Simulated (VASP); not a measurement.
# LaMg3 (P4/mmm) in VASP: single point with r2SCAN

Aim: the single point of LaMg3 with r2SCAN.

Program: VASP 6.6.1. These are calculated values, not measurements. Logs are shortened: lines on timing, memory, paths and dates and some standing lists are left out, and cuts for length are marked.

## Step 1: The cell of the first run

The structure is tetragonal, space group P4/mmm (No. 123). The conventional cell has a = 4.753 Å, b = 4.753 Å, c = 4.967 Å, α = 90.00°, β = 90.00°, γ = 90.00°. Within 4.4 Å of La (site symmetry 4/mmm) lie 12 Mg at 3.36 to 3.44 Å. Within 4.4 Å of Mg (site symmetry mmm) lie 8 Mg at 3.36 to 3.44 Å and 4 La at 3.44 Å. Mg (site symmetry 4/mmm) has 4 La at 3.36 Å and 8 Mg at 3.44 Å within 4.4 Å.

## Step 2: Single point, r2SCAN

File POSCAR:

```
LaMg3
1.0
    4.7526530000      0.0000000000      0.0000000000
    0.0000000000      4.7526530000      0.0000000000
    0.0000000000      0.0000000000      4.9668650000
La Mg
1 3
Direct
    0.0000000000      0.0000000000      0.0000000000
    0.5000000000      0.0000000000      0.5000000000
    0.5000000000      0.5000000000      0.0000000000
    0.0000000000      0.5000000000      0.5000000000
```

File INCAR.step1:

```
PREC     = Accurate       # precision mode
ENCUT    = 520            # plane-wave cutoff, eV
ISMEAR   = 1              # smearing method
SIGMA    = 0.1            # smearing width, eV
LREAL    = False          # projectors in reciprocal space
LASPH    = True           # aspherical terms in the spheres
NELM     = 100            # most SCF steps
NBANDS   = 16             # bands
GGA      = PE             # functional
ALGO     = Normal         # electronic algorithm
EDIFF    = 1E-4           # SCF threshold, eV
LWAVE    = True           # write WAVECAR
LCHARG   = False          # write CHGCAR
```

File INCAR.step2:

```
PREC     = Accurate       # precision mode
ENCUT    = 520            # plane-wave cutoff, eV
EDIFF    = 1E-6           # SCF threshold, eV
ISMEAR   = 1              # smearing method
SIGMA    = 0.1            # smearing width, eV
LREAL    = False          # projectors in reciprocal space
LASPH    = True           # aspherical terms in the spheres
NELM     = 100            # most SCF steps
ALGO     = Normal         # electronic algorithm
ISIF     = 2              # what is computed and relaxed
LWAVE    = False          # write WAVECAR
LCHARG   = False          # write CHGCAR
METAGGA  = R2SCAN         # meta-GGA
LMIXTAU  = True         
NBANDS   = 16             # bands
ISTART   = 1
```

File KPOINTS:

```
Automatic mesh
0
Gamma
  5 5 5
```

Potentials or basis: VASP PAW PBE potentials, release 64 (La, Mg).

Command:

```sh
> cat potpaw_PBE.64/La/POTCAR potpaw_PBE.64/Mg/POTCAR > POTCAR
> cp INCAR.step1 INCAR
> mpirun -np 1 vasp_std > vasp.out
> cp INCAR.step2 INCAR
> mpirun -np 1 vasp_std > vasp.out
```

OUTCAR:

```text
PREC = Accurate
   ENCUT = 520
   EDIFF = 1E-6
   ISMEAR = 1
   LREAL = False
   LASPH = True
   NELM = 100
   ISIF = 2
   METAGGA = R2SCAN
   ISTART = 1

 ion  position               nearest neighbor table
   1  0.000  0.000  0.000-   3 3.36   3 3.36   3 3.36   3 3.36   4 3.44   2 3.44   4 3.44   4 3.44
                             2 3.44   4 3.44   2 3.44   2 3.44
   2  0.500  0.000  0.500-   4 3.36   4 3.36   4 3.36   4 3.36   3 3.44   3 3.44   3 3.44   3 3.44
                             1 3.44   1 3.44   1 3.44   1 3.44
   3  0.500  0.500  0.000-   1 3.36   1 3.36   1 3.36   1 3.36   4 3.44   2 3.44   2 3.44   2 3.44
                             4 3.44   4 3.44   4 3.44   2 3.44
   4  0.000  0.500  0.500-   2 3.36   2 3.36   2 3.36   2 3.36   3 3.44   1 3.44   1 3.44   1 3.44
                             3 3.44   3 3.44   3 3.44   1 3.44

  LATTYP: Found a simple tetragonal cell.
 ALAT       =     4.7526530000
 C/A-ratio  =     1.0450720892

  Lattice vectors:

 A1 = (   4.7526530000,   0.0000000000,   0.0000000000)
 A2 = (   0.0000000000,   4.7526530000,   0.0000000000)
 A3 = (   0.0000000000,   0.0000000000,   4.9668650000)

Analysis of symmetry for initial positions (statically):
=====================================================================
 Subroutine PRICEL returns:
 Original cell was already a primitive cell.

 Routine SETGRP: Setting up the symmetry group for a
 simple tetragonal supercell.

 Subroutine GETGRP returns: Found 16 space group operations
 (whereof 16 operations were pure point group operations)
 out of a pool of 16 trial point group operations.

The static configuration has the point symmetry D_4h.

Analysis of symmetry for dynamics (positions and initial velocities):
=====================================================================
 Subroutine PRICEL returns:
 Original cell was already a primitive cell.

 Routine SETGRP: Setting up the symmetry group for a
 simple tetragonal supercell.

 Subroutine GETGRP returns: Found 16 space group operations
 (whereof 16 operations were pure point group operations)
 out of a pool of 16 trial point group operations.

The dynamic configuration has the point symmetry D_4h.

 Subroutine INISYM returns: Found 16 space group operations
 (whereof 16 operations are pure point group operations),
 and found     1 'primitive' translations
[... 91 lines left out ...]
   NELM   =    100;   NELMIN=  2; NELMDL=  0     # of ELM steps
   EDIFF  = 0.1E-05   stopping-criterion for ELM
   LREAL  =      F    real-space projection
   EDIFFG = 0.1E-04   stopping-criterion for IOM
   NSW    =      0    number of steps for IOM
   IBRION =     -1    ionic relax: 0-MD 1-quasi-New 2-CG
   NFREE  =      0    steps in history (QN), initial steepest desc. (CG)
   ISIF   =      2    stress and relaxation
   ISYM   =      2    0-nonsym 1-usesym 2-fastsym
   POTIM  = 0.5000    time-step for ionic-motion
   TEBEG  =    0.0;   TEEND  =   0.0 temperature during run
   PSTRESS=    0.0 pullay stress
   NELECT =      17.0000    total number of electrons
   NUPDOWN=      -1.0000    fix difference up-down
   EMIN   =  10.00;   EMAX   =-10.00  energy-range for DOS
   EFERMI =   0.00;   METHOD = LEGACY
   ISMEAR =     1;   SIGMA  =   0.10  broadening in eV -4-tet -1-fermi 0-gaus
   EFERMI_NEDOS =   21; number of points for ismear=-14 and -15
   IALGO  =     38    algorithm
   IMIX   =      4    mixing-type and parameters
     AMIX     =   0.40;   BMIX     =  1.00
     AMIX_MAG =   1.60;   BMIX_MAG =  1.00
  volume/ion in A,a.u.               =      28.05       189.27
  Fermi-wavevector in a.u.,A,eV,Ry     =   0.872783  1.649321 10.364240  0.761750
  Thomas-Fermi vector in A             =   1.992081
   LORBIT       =      0    0 simple, 1 ext, 2 COOP (PROOUT), +10 PAW based schemes
   METAGGA = R2SCAN    functional components
   LHFCALC =     F    Hartree Fock is set to
   AEXX    =    0.0000 exact exchange contribution
   IVDW    =     0    specifies the selected vdW correction
   LEPSILON=     F    determine dielectric tensor
   LRPA    =     F    only Hartree local field effects (RPA)
 non-spin polarized calculation
 Methfessel and Paxton  Order N= 1 SIGMA  =   0.10
  energy-cutoff  :      520.00
  volume of cell :      112.19
 maximum number of plane-waves:      3040
 NGX is ok and might be reduce to    36
   NGX = 17   NGY = 17   NGZ = 19

 number of electron      16.9999999 magnetization

 Free energy of the ion-electron system (eV)
  ---------------------------------------------------
  ext. energy  EPLUGINS =         0.00000000
  ---------------------------------------------------
  free energy    TOTEN  =       -42.34114497 eV

  energy without entropy =      -42.34210192  energy(sigma->0) =      -42.34146395

 E-fermi :   3.8084     XC(G=0):  -9.2409

 val. band max:        3.7887995672   @ k =   0.4000   0.4000   0.4000
 cond. band min:       3.8479956049   @ k =   0.4000   0.0000   0.0000
 fundamental gap:      0.0591960376
 Fermi energy:         3.8083907652

 k-point     1 :       0.0000    0.0000    0.0000
  band No.  band energies     occupation
      1     -30.0861      2.00000
      2     -13.3676      2.00000
      3     -13.3534      2.00000
      4     -13.3534      2.00000
      5      -1.9811      2.00000
      6       2.5597      2.00000
[... 319 lines left out ...]
      3     -13.4336      2.00000
      4     -13.4106      2.00000
      5       0.8642      2.00000
      6       1.6669      2.00000
[... 8 lines left out ...]
     15       6.1694      0.00000
     16       6.1794      0.00000

------------------------ aborting loop because EDIFF is reached ----------------------------------------

  FORCE on cell =-STRESS in cart. coord.  units (eV):
  Direction    XX          YY          ZZ          XY          YZ          ZX
  --------------------------------------------------------------------------------------
  -------------------------------------------------------------------------------------
  Total        0.0674225      0.0674225      0.0502698      0.0000000      0.0000000      0.0000000
  in kB        0.9628546      0.9628546      0.7178985      0.0000000      0.0000000      0.0000000
  external PRESSURE =       0.8812026 kB  Pullay stress =       0.0000000 kB

 VOLUME and BASIS-vectors are now :
 -----------------------------------------------------------------------------
  energy-cutoff  :      520.00
  volume of cell :      112.19
      direct lattice vectors                 reciprocal lattice vectors
     4.752653000  0.000000000  0.000000000     0.210408797  0.000000000  0.000000000
     0.000000000  4.752653000  0.000000000     0.000000000  0.210408797  0.000000000
     0.000000000  0.000000000  4.966865000     0.000000000  0.000000000  0.201334242

 POSITION                                       TOTAL-FORCE (eV/Angst)
 -----------------------------------------------------------------------------------
      0.00000      0.00000      0.00000         0.000000      0.000000      0.000000
      2.37633      0.00000      2.48343         0.000000      0.000000      0.000000
      2.37633      2.37633      0.00000         0.000000      0.000000      0.000000
      0.00000      2.37633      2.48343         0.000000      0.000000      0.000000
 -----------------------------------------------------------------------------------
    total drift:                               -0.000000      0.000000     -0.000000

  FREE ENERGIE OF THE ION-ELECTRON SYSTEM (eV)
  ---------------------------------------------------
  free  energy   TOTEN  =       -42.3411449676 eV

  energy  without entropy=      -42.3421019201  energy(sigma->0) =      -42.34146395
```

It used 540 s of CPU time on 1 thread of AMD EPYC 7R13 Processor (Zen 3), with other jobs on the host.

What came out:

| Quantity | Value |
| --- | --- |
| Free energy | -42.3411 eV |
| Pressure | 0.1 GPa |

Caveat: the PAW data sets were made with another functional, which shifts forces and pressure a little; spin-orbit coupling is left out, which moves the levels of the heavy elements.
